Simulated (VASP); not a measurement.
# ZnRe (P-6m2) in VASP: single point with PBEsol

Aim: the single point of ZnRe with PBEsol.

All numbers are computed with VASP 6.6.1; they aren't measurements. Logs are shortened: lines on timing, memory, paths and dates and some standing lists are left out, and cuts for length are marked.

### Step 1. The cell of the first run

It takes space group P-6m2 (No. 187, hexagonal). Conventional cell: a = 2.748 Å, b = 2.748 Å, c = 4.494 Å, α = 90.00°, β = 90.00°, γ = 120.00°. Zn (site symmetry -6m2) has 6 Zn at 2.75 Å and 6 Re at 2.75 Å within 3.6 Å. Re (site symmetry -6m2) has 6 Re at 2.75 Å and 6 Zn at 2.75 Å within 3.6 Å.

### Step 2. Single point, PBEsol

INCAR reads:

```
PREC = Accurate ; ENCUT = 520
EDIFF = 1E-6 ; ISMEAR = -1
SIGMA = 0.05 ; LREAL = False
LASPH = True ; NELM = 60
ALGO = Normal ; ISIF = 2
LWAVE = False ; LCHARG = False
GGA = PS ; NBANDS = 16
```

KPOINTS reads:

```
regular mesh
0
Gamma
  10 10 5
```

POSCAR reads:

```
ZnRe
1.0
    2.7482200000      0.0000000000      0.0000000000
   -1.3741100000      2.3800300000      0.0000000000
    0.0000000000      0.0000000000      4.4940700000
Zn Re
1 1
Direct
    0.0000000000      0.0000000000      0.0000000000
    0.3333333333      0.6666666667      0.5000000000
```

Potentials or basis: VASP PAW PBE potentials, release 64 (Zn, Re).

Run with:

```bash
cat potpaw_PBE.64/Zn/POTCAR potpaw_PBE.64/Re/POTCAR > POTCAR
mpirun -np 1 vasp_std > vasp.out
```

OUTCAR:

```text
PREC = Accurate
   ENCUT = 520
   EDIFF = 1E-6
   ISMEAR = -1
   LREAL = False
   LASPH = True
   NELM = 60
   ISIF = 2
   GGA = PS

 ion  position               nearest neighbor table
   1  0.000  0.000  0.000-   2 2.75   2 2.75   2 2.75   2 2.75   2 2.75   2 2.75
   2  0.333  0.667  0.500-   1 2.75   1 2.75   1 2.75   1 2.75   1 2.75   1 2.75

  LATTYP: Found a hexagonal cell.
 ALAT       =     2.7482200000
 C/A-ratio  =     1.6352657356

  Lattice vectors:

 A1 = (   2.7482200000,   0.0000000000,   0.0000000000)
 A2 = (  -1.3741100000,   2.3800300000,   0.0000000000)
 A3 = (   0.0000000000,   0.0000000000,   4.4940700000)

Analysis of symmetry for initial positions (statically):
=====================================================================
 Subroutine PRICEL returns:
 Original cell was already a primitive cell.

 Routine SETGRP: Setting up the symmetry group for a
 hexagonal supercell.

 Subroutine GETGRP returns: Found 12 space group operations
 (whereof 12 operations were pure point group operations)
 out of a pool of 24 trial point group operations.

The static configuration has the point symmetry D_3h.

Analysis of symmetry for dynamics (positions and initial velocities):
=====================================================================
 Subroutine PRICEL returns:
 Original cell was already a primitive cell.

 Routine SETGRP: Setting up the symmetry group for a
 hexagonal supercell.

 Subroutine GETGRP returns: Found 12 space group operations
 (whereof 12 operations were pure point group operations)
 out of a pool of 24 trial point group operations.

The dynamic configuration has the point symmetry D_3h.

 Subroutine INISYM returns: Found 12 space group operations
 (whereof 12 operations are pure point group operations),
 and found     1 'primitive' translations

----------------------------------------------------------------------------------------

                                     Primitive cell

  volume of cell :      29.3950

  direct lattice vectors                    reciprocal lattice vectors
     2.748220000  0.000000000  0.000000000     0.363871888  0.210081386  0.000000000
    -1.374110000  2.380030000  0.000000000     0.000000000  0.420162771  0.000000000
     0.000000000  0.000000000  4.494070000     0.000000000  0.000000000  0.222515448

  length of vectors
     2.748220000  2.748221442  4.494070000     0.420162991  0.420162771  0.222515448

  position of ions in fractional coordinates (direct lattice)
     0.000000000  0.000000000  0.000000000
     0.333333333  0.666666667  0.500000000

  ion indices of the primitive-cell ions
   primitive index   ion index
                 1           1
                 2           2

----------------------------------------------------------------------------------------

 KPOINTS: regular mesh

Automatic generation of k-mesh.
 Grid dimensions read from file:
 generate k-points for:   10   10    5

 Generating k-lattice:

  Cartesian coordinates                     Fractional coordinates (reciprocal lattice)
     0.036387189  0.021008139  0.000000000     0.100000000  0.000000000  0.000000000
     0.000000000  0.042016277  0.000000000     0.000000000  0.100000000  0.000000000
     0.000000000  0.000000000  0.044503090     0.000000000  0.000000000  0.200000000

  Length of vectors
     0.042016299  0.042016277  0.044503090

  Shift w.r.t. Gamma in fractional coordinates (k-lattice)
     0.000000000  0.000000000  0.000000000

 Subroutine IBZKPT returns following result:
 ===========================================

 Found     42 irreducible k-points:

 Following reciprocal coordinates:
            Coordinates               Weight
  0.000000  0.000000  0.000000      1.000000
  0.100000 -0.000000  0.000000      6.000000
  0.200000 -0.000000  0.000000      6.000000
  0.300000  0.000000  0.000000      6.000000
  0.400000 -0.000000  0.000000      6.000000
  0.500000  0.000000  0.000000      3.000000
[... 16 lines left out ...]
  0.300000  0.100000  0.200000     24.000000
  0.400000  0.100000  0.200000     24.000000
 [... further k-points ...]
   k-points           NKPTS =     42   k-points in BZ     NKDIM =     42   number of bands    NBANDS=     16
   number of dos      NEDOS =    301   number of ions     NIONS =      2
   total plane-waves  NPLWV =  14400
   dimension x,y,z NGX =    20 NGY =   20 NGZ =   36
   dimension x,y,z NGXF=    40 NGYF=   40 NGZF=   72
   ions per type =               1   1
   NGX,Y,Z   is equivalent  to a cutoff of  12.10, 12.10, 13.32 a.u.
   NGXF,Y,Z  is equivalent  to a cutoff of  24.20, 24.20, 26.63 a.u.
 SYSTEM =  unknown system
   PREC   = accura    normal or accurate (medium, high low for compatibility)
   ISTART =      0    job   : 0-new  1-cont  2-samecut
   ICHARG =      2    charge: 1-file 2-atom 10-const
   ISPIN  =      1    spin polarized calculation?
   LNONCOLLINEAR =      F non collinear calculations
   LSORBIT =      F    spin-orbit coupling
   LASPH  =      T    aspherical Exc in radial PAW
   ENCUT  =  520.0 eV  38.22 Ry    6.18 a.u.   5.11  5.11  8.36*2*pi/ulx,y,z
   NELM   =     60;   NELMIN=  2; NELMDL= -5     # of ELM steps
   EDIFF  = 0.1E-05   stopping-criterion for ELM
   LREAL  =      F    real-space projection
   EDIFFG = 0.1E-04   stopping-criterion for IOM
   NSW    =      0    number of steps for IOM
   IBRION =     -1    ionic relax: 0-MD 1-quasi-New 2-CG
   NFREE  =      0    steps in history (QN), initial steepest desc. (CG)
   ISIF   =      2    stress and relaxation
   ISYM   =      2    0-nonsym 1-usesym 2-fastsym
   POTIM  = 0.5000    time-step for ionic-motion
   TEBEG  =    0.0;   TEEND  =   0.0 temperature during run
   PSTRESS=    0.0 pullay stress
   NELECT =      19.0000    total number of electrons
   NUPDOWN=      -1.0000    fix difference up-down
   EMIN   =  10.00;   EMAX   =-10.00  energy-range for DOS
   EFERMI =   0.00;   METHOD = LEGACY
   ISMEAR =    -1;   SIGMA  =   0.05  broadening in eV -4-tet -1-fermi 0-gaus
   EFERMI_NEDOS =   21; number of points for ismear=-14 and -15
   IALGO  =     38    algorithm
   IMIX   =      4    mixing-type and parameters
     AMIX     =   0.40;   BMIX     =  1.00
     AMIX_MAG =   1.60;   BMIX_MAG =  1.00
  volume/ion in A,a.u.               =      14.70        99.18
  Fermi-wavevector in a.u.,A,eV,Ry     =   1.415473  2.674855 27.260122  2.003562
  Thomas-Fermi vector in A             =   2.536907
   LORBIT       =      0    0 simple, 1 ext, 2 COOP (PROOUT), +10 PAW based schemes
   GGA     = PS    functional components
   LHFCALC =     F    Hartree Fock is set to
   AEXX    =    0.0000 exact exchange contribution
   IVDW    =     0    specifies the selected vdW correction
   LEPSILON=     F    determine dielectric tensor
   LRPA    =     F    only Hartree local field effects (RPA)
 non-spin polarized calculation
  energy-cutoff  :      520.00
  volume of cell :       29.40
 maximum number of plane-waves:       800
   NGX = 11   NGY = 11   NGZ = 17

 number of electron      19.0000013 magnetization

 Free energy of the ion-electron system (eV)
  ---------------------------------------------------
  ext. energy  EPLUGINS =         0.00000000
  ---------------------------------------------------
  free energy    TOTEN  =       -14.43090972 eV

  energy without entropy =      -14.41703500  energy(sigma->0) =      -14.42397236

 E-fermi :   5.3724     XC(G=0): -12.9103

 val. band max:        5.3601012253   @ k =   0.3000   0.0000   0.4000
 cond. band min:       5.3901723637   @ k =   0.4000   0.1000   0.2000
 fundamental gap:      0.0300711384
 Fermi energy:         5.3723645693

 k-point     1 :       0.0000    0.0000    0.0000
  band No.  band energies     occupation
      1      -4.9243      2.00000
      2      -2.5430      2.00000
      3      -1.9048      2.00000
      4      -1.9048      2.00000
      5      -1.5257      2.00000
      6      -1.5257      2.00000
[... 8 lines left out ...]
     15      22.5118      0.00000
     16      22.5123      0.00000

 k-point     2 :       0.1000   -0.0000    0.0000
  band No.  band energies     occupation
      1      -4.6003      2.00000
      2      -2.4383      2.00000
      3      -1.9400      2.00000
      4      -1.8458      2.00000
      5      -1.5991      2.00000
      6      -1.5426      2.00000
[... 8 lines left out ...]
     15      20.9025      0.00000
     16      21.0791      0.00000

 k-point     3 :       0.2000   -0.0000    0.0000
  band No.  band energies     occupation
      1      -3.7087      2.00000
      2      -2.2642      2.00000
      3      -1.9585      2.00000
      4      -1.7874      2.00000
      5      -1.6878      2.00000
      6      -1.5871      2.00000
[... 8 lines left out ...]
     15      18.8147      0.00000
     16      21.7414      0.00000

 k-point     4 :       0.3000    0.0000    0.0000
  band No.  band energies     occupation
      1      -2.6999      2.00000
      2      -2.1895      2.00000
      3      -2.0147      2.00000
      4      -1.6424      2.00000
      5      -1.5952      2.00000
      6      -1.4849      2.00000
[... 8 lines left out ...]
     15      17.0765      0.00000
     16      19.7745      0.00000
[... 324 lines left out ...]
 k-point    22 :       0.2000    0.1000    0.2000
  band No.  band energies     occupation
      1      -2.7460      2.00000
      2      -2.1611      2.00000
      3      -1.9816      2.00000
      4      -1.8779      2.00000
      5      -1.6256      2.00000
      6      -1.4105      2.00000
[... 8 lines left out ...]
     15      16.4292      0.00000
     16      20.3247      0.00000

 k-point    23 :       0.3000    0.1000    0.2000
  band No.  band energies     occupation
      1      -2.4652      2.00000
      2      -2.2119      2.00000
      3      -1.9146      2.00000
      4      -1.6978      2.00000
      5      -1.5767      2.00000
      6      -0.5612      2.00000
[... 8 lines left out ...]
     15      15.4080      0.00000
     16      18.2000      0.00000

 k-point    24 :       0.4000    0.1000    0.2000
  band No.  band energies     occupation
      1      -2.5183      2.00000
      2      -2.3008      2.00000
      3      -1.8622      2.00000
      4      -1.7262      2.00000
      5      -1.3953      2.00000
      6       0.2786      2.00000
[... 8 lines left out ...]
     15      14.2842      0.00000
     16      17.4371      0.00000

 [... further k-points ...]

------------------------ aborting loop because EDIFF is reached ----------------------------------------

  FORCE on cell =-STRESS in cart. coord.  units (eV):
  Direction    XX          YY          ZZ          XY          YZ          ZX
  --------------------------------------------------------------------------------------
  -------------------------------------------------------------------------------------
  Total       -1.6211735     -1.6211757     -1.7961003      0.0000000      0.0000000      0.0000000
  in kB      -88.3621573    -88.3622810    -97.8965568      0.0000000      0.0000000      0.0000000
  external PRESSURE =     -91.5403317 kB  Pullay stress =       0.0000000 kB

 VOLUME and BASIS-vectors are now :
 -----------------------------------------------------------------------------
  energy-cutoff  :      520.00
  volume of cell :       29.40
      direct lattice vectors                 reciprocal lattice vectors
     2.748220000  0.000000000  0.000000000     0.363871888  0.210081386  0.000000000
    -1.374110000  2.380030000  0.000000000     0.000000000  0.420162771  0.000000000
     0.000000000  0.000000000  4.494070000     0.000000000  0.000000000  0.222515448

 POSITION                                       TOTAL-FORCE (eV/Angst)
 -----------------------------------------------------------------------------------
      0.00000      0.00000      0.00000        -0.000000     -0.000000      0.000000
     -0.00000      1.58669      2.24703         0.000000      0.000000      0.000000
 -----------------------------------------------------------------------------------
    total drift:                                0.000000      0.000012      0.000000

  FREE ENERGIE OF THE ION-ELECTRON SYSTEM (eV)
  ---------------------------------------------------
  free  energy   TOTEN  =       -14.4309097175 eV

  energy  without entropy=      -14.4170349970  energy(sigma->0) =      -14.42397236
```

Wall time 18 s (1 thread of AMD EPYC 7R13 (Zen 3), shared host); peak memory 0.12 GiB.

Results:

```yaml
Free_energy: -14.4309 eV
Pressure: -9.2 GPa
```

Stress tensor (GPa, compression positive):
```
-8.84  0.00  0.00
 0.00 -8.84  0.00
 0.00  0.00 -9.79
```

Caveat: the PAW data sets were made with another functional, which shifts forces and pressure a little; spin-orbit coupling is left out, which moves the levels of the heavy elements.
